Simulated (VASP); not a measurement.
# CrIn2GeAs4 (I4/mmm) in VASP: single point with PBEsol

Aim: the single point of CrIn2GeAs4 with PBEsol.

Everything below comes from runs of VASP 6.6.1. Logs are shortened: lines on timing, memory, paths and dates and some standing lists are left out, and cuts for length are marked.

### Step 1. The cell of the first run

Symmetry: I4/mmm, No. 139, tetragonal system. The conventional cell has a = 5.823 Å, b = 5.823 Å, c = 10.947 Å, α = 90.00°, β = 90.00°, γ = 90.00°. Cr (site symmetry 4/mmm) has 6 As at 2.25 to 2.91 Å within 3.0 Å. Within 3.6 Å of In (site symmetry -4m2) lie 6 As at 2.74 to 2.95 Å. Within 3.8 Å of Ge (site symmetry 4/mmm) lie 6 As at 2.91 to 3.22 Å. As (site symmetry mmm) has 2 In at 2.74 Å and 2 Cr at 2.91 Å and 2 Ge at 2.91 Å and 4 As at 3.68 Å within 3.7 Å. Within 3.0 Å of As (site symmetry 4mm) lie 1 Cr at 2.25 Å and 4 In at 2.95 Å.

### Step 2. Single point, PBEsol, collinear spin, ferromagnetic start (Zn replaced by Cr, lengths x 1.010, strained)

Contents of INCAR:

```
SYSTEM = CrIn2GeAs4
  ALGO = Normal
  EDIFF = 1E-6
  ENCUT = 520
  GGA = PS
  ISIF = 2
  ISMEAR = 0
  ISPIN = 2
  LASPH = .True.
  LCHARG = .False.
  LMAXMIX = 4
  LORBIT = 11
  LREAL = .False.
  LWAVE = .False.
  MAGMOM = 3 0 0 0 0 0 0 0
  NBANDS = 50
  NELM = 150
  PREC = Accurate
  SIGMA = 0.1
```

Contents of KPOINTS:

```
k-points
0
Gamma
  4 4 4
  0 0 0
```

Contents of POSCAR:

```
CrIn2GeAs4
1.0
   -2.9115230409      2.9115230409      5.4735055255
    2.9115230409     -2.9115230409      5.4735055255
    2.9115230409      2.9115230409     -5.4735055255
Cr In Ge As
1 2 1 4
Direct
    0.0000000000      0.0000000000      0.0000000000
    0.2500000000      0.7500000000      0.5000000000
    0.7500000000      0.2500000000      0.5000000000
    0.5000000000      0.5000000000      0.0000000000
    0.5000000000      0.0000000000      0.5000000000
    0.7940874596      0.7940874596      0.0000000000
    0.0000000000      0.5000000000      0.5000000000
    0.2059125404      0.2059125404      0.0000000000
```

Potentials or basis: VASP PAW PBE potentials, release 64 (Cr_pv, In_d, Ge_d, As).

The run is started by

```bash
> cat potpaw_PBE.64/Cr_pv/POTCAR potpaw_PBE.64/In_d/POTCAR potpaw_PBE.64/Ge_d/POTCAR potpaw_PBE.64/As/POTCAR > POTCAR
> mpirun -np 1 vasp_std > vasp.out
```

OUTCAR:

```text
SYSTEM = CrIn2GeAs4
   EDIFF = 1E-6
   ENCUT = 520
   GGA = PS
   ISIF = 2
   ISMEAR = 0
   ISPIN = 2
   LASPH = .True.
   LORBIT = 11
   LREAL = .False.
   NELM = 150
   PREC = Accurate

 ion  position               nearest neighbor table
   1  0.000  0.000  0.000-   6 2.25   8 2.25   7 2.91   5 2.91   7 2.91   5 2.91
   2  0.250  0.750  0.500-   5 2.74   7 2.74   6 2.95   8 2.95   6 2.95   8 2.95
   3  0.750  0.250  0.500-   5 2.74   7 2.74   6 2.95   8 2.95   6 2.95   8 2.95
   4  0.500  0.500  0.000-   5 2.91   7 2.91   5 2.91   7 2.91
   5  0.500  0.000  0.500-   2 2.74   3 2.74   1 2.91   4 2.91   4 2.91   1 2.91
   6  0.794  0.794  0.000-   1 2.25   2 2.95   3 2.95   3 2.95   2 2.95
   7  0.000  0.500  0.500-   2 2.74   3 2.74   1 2.91   4 2.91   1 2.91   4 2.91
   8  0.206  0.206  0.000-   1 2.25   2 2.95   3 2.95   2 2.95   3 2.95

  LATTYP: Found a body centered tetragonal cell.
 ALAT       =     5.8230460818
 C/A-ratio  =     1.8799458045

  Lattice vectors:

 A1 = (  -2.9115230409,   2.9115230409,   5.4735055255)
 A2 = (   2.9115230409,  -2.9115230409,   5.4735055255)
 A3 = (   2.9115230409,   2.9115230409,  -5.4735055255)

Analysis of symmetry for initial positions (statically):
=====================================================================
 Subroutine PRICEL returns:
 Original cell was already a primitive cell.

 Routine SETGRP: Setting up the symmetry group for a
 body centered tetragonal supercell.

 Subroutine GETGRP returns: Found 16 space group operations
 (whereof 16 operations were pure point group operations)
 out of a pool of 16 trial point group operations.

The static configuration has the point symmetry D_4h.

Analysis of symmetry for dynamics (positions and initial velocities):
=====================================================================
 Subroutine PRICEL returns:
 Original cell was already a primitive cell.

 Routine SETGRP: Setting up the symmetry group for a
 body centered tetragonal supercell.

 Subroutine GETGRP returns: Found 16 space group operations
 (whereof 16 operations were pure point group operations)
 out of a pool of 16 trial point group operations.

The dynamic configuration has the point symmetry D_4h.

Analysis of structural, dynamic, and magnetic symmetry:
=====================================================================
 Subroutine PRICEL returns:
 Original cell was already a primitive cell.

 Routine SETGRP: Setting up the symmetry group for a
 body centered tetragonal supercell.

 Subroutine GETGRP returns: Found 16 space group operations
 (whereof 16 operations were pure point group operations)
 out of a pool of 16 trial point group operations.

The overall configuration has the point symmetry D_4h.

 Subroutine INISYM returns: Found 16 space group operations
 (whereof 16 operations are pure point group operations),
 and found     1 'primitive' translations

----------------------------------------------------------------------------------------

                                     Primitive cell

  volume of cell :     185.5949

  direct lattice vectors                    reciprocal lattice vectors
    -2.911523041  2.911523041  5.473505526     0.000000000  0.171731425  0.091349136
     2.911523041 -2.911523041  5.473505526     0.171731425  0.000000000  0.091349136
     2.911523041  2.911523041 -5.473505526     0.171731425  0.171731425  0.000000000

  length of vectors
     6.849320811  6.849320811  6.849320811     0.194515673  0.194515673  0.242864910

  position of ions in fractional coordinates (direct lattice)
     0.000000000  0.000000000  0.000000000
     0.250000000  0.750000000  0.500000000
     0.750000000  0.250000000  0.500000000
     0.500000000  0.500000000  0.000000000
     0.500000000  0.000000000  0.500000000
     0.794087460  0.794087460  0.000000000
     0.000000000  0.500000000  0.500000000
     0.205912540  0.205912540  0.000000000

  ion indices of the primitive-cell ions
   primitive index   ion index
                 1           1
                 2           2
                 3           3
                 4           4
[... 48 lines left out ...]
   total plane-waves  NPLWV = 157464
   dimension x,y,z NGX =    54 NGY =   54 NGZ =   54
   dimension x,y,z NGXF=   108 NGYF=  108 NGZF=  108
   ions per type =               1   2   1   4
   NGX,Y,Z   is equivalent  to a cutoff of  13.11, 13.11, 13.11 a.u.
   NGXF,Y,Z  is equivalent  to a cutoff of  26.21, 26.21, 26.21 a.u.
 SYSTEM =  CrIn2GeAs4
   PREC   = accura    normal or accurate (medium, high low for compatibility)
   ISTART =      0    job   : 0-new  1-cont  2-samecut
   ICHARG =      2    charge: 1-file 2-atom 10-const
   ISPIN  =      2    spin polarized calculation?
   LNONCOLLINEAR =      F non collinear calculations
   LSORBIT =      F    spin-orbit coupling
   LASPH  =      T    aspherical Exc in radial PAW
   ENCUT  =  520.0 eV  38.22 Ry    6.18 a.u.  12.74 12.74 12.74*2*pi/ulx,y,z
   NELM   =    150;   NELMIN=  2; NELMDL= -5     # of ELM steps
   EDIFF  = 0.1E-05   stopping-criterion for ELM
   LREAL  =      F    real-space projection
   EDIFFG = 0.1E-04   stopping-criterion for IOM
   NSW    =      0    number of steps for IOM
   IBRION =     -1    ionic relax: 0-MD 1-quasi-New 2-CG
   NFREE  =      0    steps in history (QN), initial steepest desc. (CG)
   ISIF   =      2    stress and relaxation
   ISYM   =      2    0-nonsym 1-usesym 2-fastsym
   POTIM  = 0.5000    time-step for ionic-motion
   TEBEG  =    0.0;   TEEND  =   0.0 temperature during run
   PSTRESS=    0.0 pullay stress
   NELECT =      72.0000    total number of electrons
   NUPDOWN=      -1.0000    fix difference up-down
   EMIN   =  10.00;   EMAX   =-10.00  energy-range for DOS
   EFERMI =   0.00;   METHOD = LEGACY
   ISMEAR =     0;   SIGMA  =   0.10  broadening in eV -4-tet -1-fermi 0-gaus
   EFERMI_NEDOS =   21; number of points for ismear=-14 and -15
   IALGO  =     38    algorithm
   IMIX   =      4    mixing-type and parameters
     AMIX     =   0.40;   BMIX     =  1.00
     AMIX_MAG =   1.60;   BMIX_MAG =  1.00
  volume/ion in A,a.u.               =      23.20       156.56
  Fermi-wavevector in a.u.,A,eV,Ry     =   1.193980  2.256295 19.396300  1.425588
  Thomas-Fermi vector in A             =   2.329981
   LORBIT       =     11    0 simple, 1 ext, 2 COOP (PROOUT), +10 PAW based schemes
   GGA     = PS    functional components
   LHFCALC =     F    Hartree Fock is set to
   AEXX    =    0.0000 exact exchange contribution
   IVDW    =     0    specifies the selected vdW correction
   LEPSILON=     F    determine dielectric tensor
   LRPA    =     F    only Hartree local field effects (RPA)
 spin polarized calculation
 Gauss-broadening in eV      SIGMA  =   0.10
  energy-cutoff  :      520.00
  volume of cell :      185.59
 maximum number of plane-waves:      5020
 NGX is ok and might be reduce to    54
   NGX = 25   NGY = 25   NGZ = 25

 number of electron      71.9999992 magnetization       2.7222572

 Free energy of the ion-electron system (eV)
  ---------------------------------------------------
  ext. energy  EPLUGINS =         0.00000000
  ---------------------------------------------------
  free energy    TOTEN  =       -39.23903318 eV

  energy without entropy =      -39.21220449  energy(sigma->0) =      -39.22561884

 E-fermi :   4.9994     XC(G=0): -10.1614

 val. band max:        4.9793617651   @ k =  -0.2500  -0.2500   0.2500
 cond. band min:       5.0061457837   @ k =   0.2500   0.0000   0.0000
 fundamental gap:      0.0267840186
 Fermi energy:         4.9993576704

 spin component 1

 k-point     1 :       0.0000    0.0000    0.0000
  band No.  band energies     occupation
      1     -38.6768      1.00000
      2     -38.6629      1.00000
      3     -38.6629      1.00000
      4     -19.9861      1.00000
      5     -19.9717      1.00000
      6     -19.9717      1.00000
[... 652 lines left out ...]
     47       9.9418      0.00000
     48      10.2419      0.00000
 Fermi energy:         4.9993576704

 spin component 2

 k-point     1 :       0.0000    0.0000    0.0000
  band No.  band energies     occupation
      1     -36.0320      1.00000
      2     -35.5646      1.00000
      3     -35.5646      1.00000
      4     -19.9870      1.00000
      5     -19.9716      1.00000
      6     -19.9716      1.00000
[... 652 lines left out ...]
     47       9.9343      0.00000
     48      10.8496      0.00000
 [bands above 48 left out]

------------------------ aborting loop because EDIFF is reached ----------------------------------------

  FORCE on cell =-STRESS in cart. coord.  units (eV):
  Direction    XX          YY          ZZ          XY          YZ          ZX
  --------------------------------------------------------------------------------------
  -------------------------------------------------------------------------------------
  Total       -9.3367451     -9.3367451      5.0331985      0.0000000      0.0000000      0.0000000
  in kB      -80.6009334    -80.6009334     43.4498847      0.0000000      0.0000000      0.0000000
  external PRESSURE =     -39.2506607 kB  Pullay stress =       0.0000000 kB

 VOLUME and BASIS-vectors are now :
 -----------------------------------------------------------------------------
  energy-cutoff  :      520.00
  volume of cell :      185.59
      direct lattice vectors                 reciprocal lattice vectors
    -2.911523041  2.911523041  5.473505526     0.000000000  0.171731425  0.091349136
     2.911523041 -2.911523041  5.473505526     0.171731425  0.000000000  0.091349136
     2.911523041  2.911523041 -5.473505526     0.171731425  0.171731425  0.000000000

 POSITION                                       TOTAL-FORCE (eV/Angst)
 -----------------------------------------------------------------------------------
      0.00000      0.00000      0.00000         0.000000      0.000000      0.000000
      2.91152      0.00000      2.73675         0.000000      0.000000      0.000000
      0.00000      2.91152      2.73675         0.000000      0.000000      0.000000
      0.00000      0.00000      5.47351         0.000000      0.000000      0.000000
      0.00000      2.91152      0.00000         0.000000      0.000000      0.000000
      0.00000      0.00000      8.69288        -0.000000     -0.000000     -2.512695
      2.91152      0.00000      0.00000         0.000000      0.000000      0.000000
      0.00000      0.00000      2.25413        -0.000000     -0.000000      2.512695
 -----------------------------------------------------------------------------------
    total drift:                                0.000000      0.000000      0.000000

  FREE ENERGIE OF THE ION-ELECTRON SYSTEM (eV)
  ---------------------------------------------------
  free  energy   TOTEN  =       -39.2390331791 eV

  energy  without entropy=      -39.2122044912  energy(sigma->0) =      -39.22561884

 total charge

# of ion       s       p       d       tot
------------------------------------------
    1        0.288   6.239   4.174  10.701
    2        0.891   0.545   9.884  11.320
    3        0.891   0.545   9.884  11.320
    4        1.293   0.707   9.998  11.998
    5        1.271   1.394   0.024   2.689
    6        1.266   1.474   0.031   2.771
    7        1.271   1.394   0.024   2.689
    8        1.266   1.474   0.031   2.771
--------------------------------------------------
tot          8.437  13.771  34.052  56.260

 magnetization (x)

# of ion       s       p       d       tot
------------------------------------------
    1        0.039   0.026   2.919   2.984
    2        0.018   0.006  -0.006   0.017
    3        0.018   0.006  -0.006   0.017
    4        0.000   0.002  -0.001   0.001
    5       -0.001  -0.088   0.003  -0.086
    6       -0.006  -0.088   0.008  -0.087
    7       -0.001  -0.088   0.003  -0.086
    8       -0.006  -0.088   0.008  -0.087
--------------------------------------------------
tot          0.060  -0.313   2.928   2.675
```

Wall time 7.5 min (1 thread of Intel Xeon 6975P-C (Granite Rapids), shared host); peak memory 0.63 GiB.

Results:

```yaml
Free_energy: -39.2390 eV
Pressure: -3.9 GPa
Largest_force: 2.513 eV/Å
Net_moment: 2.72 μB per cell
Site_moments: Cr +2.98; In +0.02; Ge +0.00; As -0.09 μB
Valence_electrons_inside_the_program's_atomic_spheres: Cr 10.70; In 11.32; Ge 12.00; As 2.69, 2.77 (each value once)
```

Forces in eV/Å, atoms in the order of the input:
```
Cr   0.000  0.000  0.000
In   0.000  0.000  0.000
In   0.000  0.000  0.000
Ge   0.000  0.000  0.000
As   0.000  0.000  0.000
As   0.000  0.000 -2.513
As   0.000  0.000  0.000
As   0.000  0.000  2.513
```

Levels at points of the mesh, in eV from the Fermi level:
Spin up:
```csv
k point,band 34,band 35,band 36,band 37,band 38,band 39,band 40,band 41,band 42,band 43
"(0.00, 0.00, 0.00)",-0.90,-0.70,-0.70,-0.62,-0.17,0.51,0.60,0.60,2.64,3.05
"(0.50, 0.00, 0.00)",-0.73,-0.57,-0.53,-0.46,-0.28,0.41,0.69,1.48,2.11,2.21
"(0.50, 0.50, 0.00)",-0.41,-0.33,0.69,0.87,1.01,1.05,1.16,1.92,1.98,2.22
"(0.50, 0.50, 0.50)",-1.55,-1.10,-0.58,-0.53,-0.53,0.09,0.12,0.12,0.97,2.99
```
Spin down:
| k point | band 31 | band 32 | band 33 | band 34 | band 35 | band 36 | band 37 | band 38 |
| --- | --- | --- | --- | --- | --- | --- | --- | --- |
| (0.00, 0.00, 0.00) | -2.33 | -2.33 | -0.36 | -0.19 | 0.50 | 0.50 | 1.40 | 1.61 |
| (0.50, 0.00, 0.00) | -2.02 | -0.84 | -0.60 | -0.51 | 0.18 | 0.39 | 1.18 | 1.58 |
| (0.50, 0.50, 0.00) | -0.47 | -0.37 | -0.31 | 0.07 | 0.29 | 0.86 | 0.99 | 1.31 |
| (0.50, 0.50, 0.50) | -2.13 | -1.86 | -1.86 | -1.52 | -0.54 | -0.54 | 1.00 | 1.50 |

Caveat: the cell differs from its parent crystal (Zn replaced by Cr, lengths x 1.010, strained); the cell stands under tension; the PAW data sets were made with another functional, which shifts forces and pressure a little; spin-orbit coupling is left out, which moves the levels of the heavy elements; a cell with one magnetic atom can't hold antiferromagnetic order, which such compounds often take.
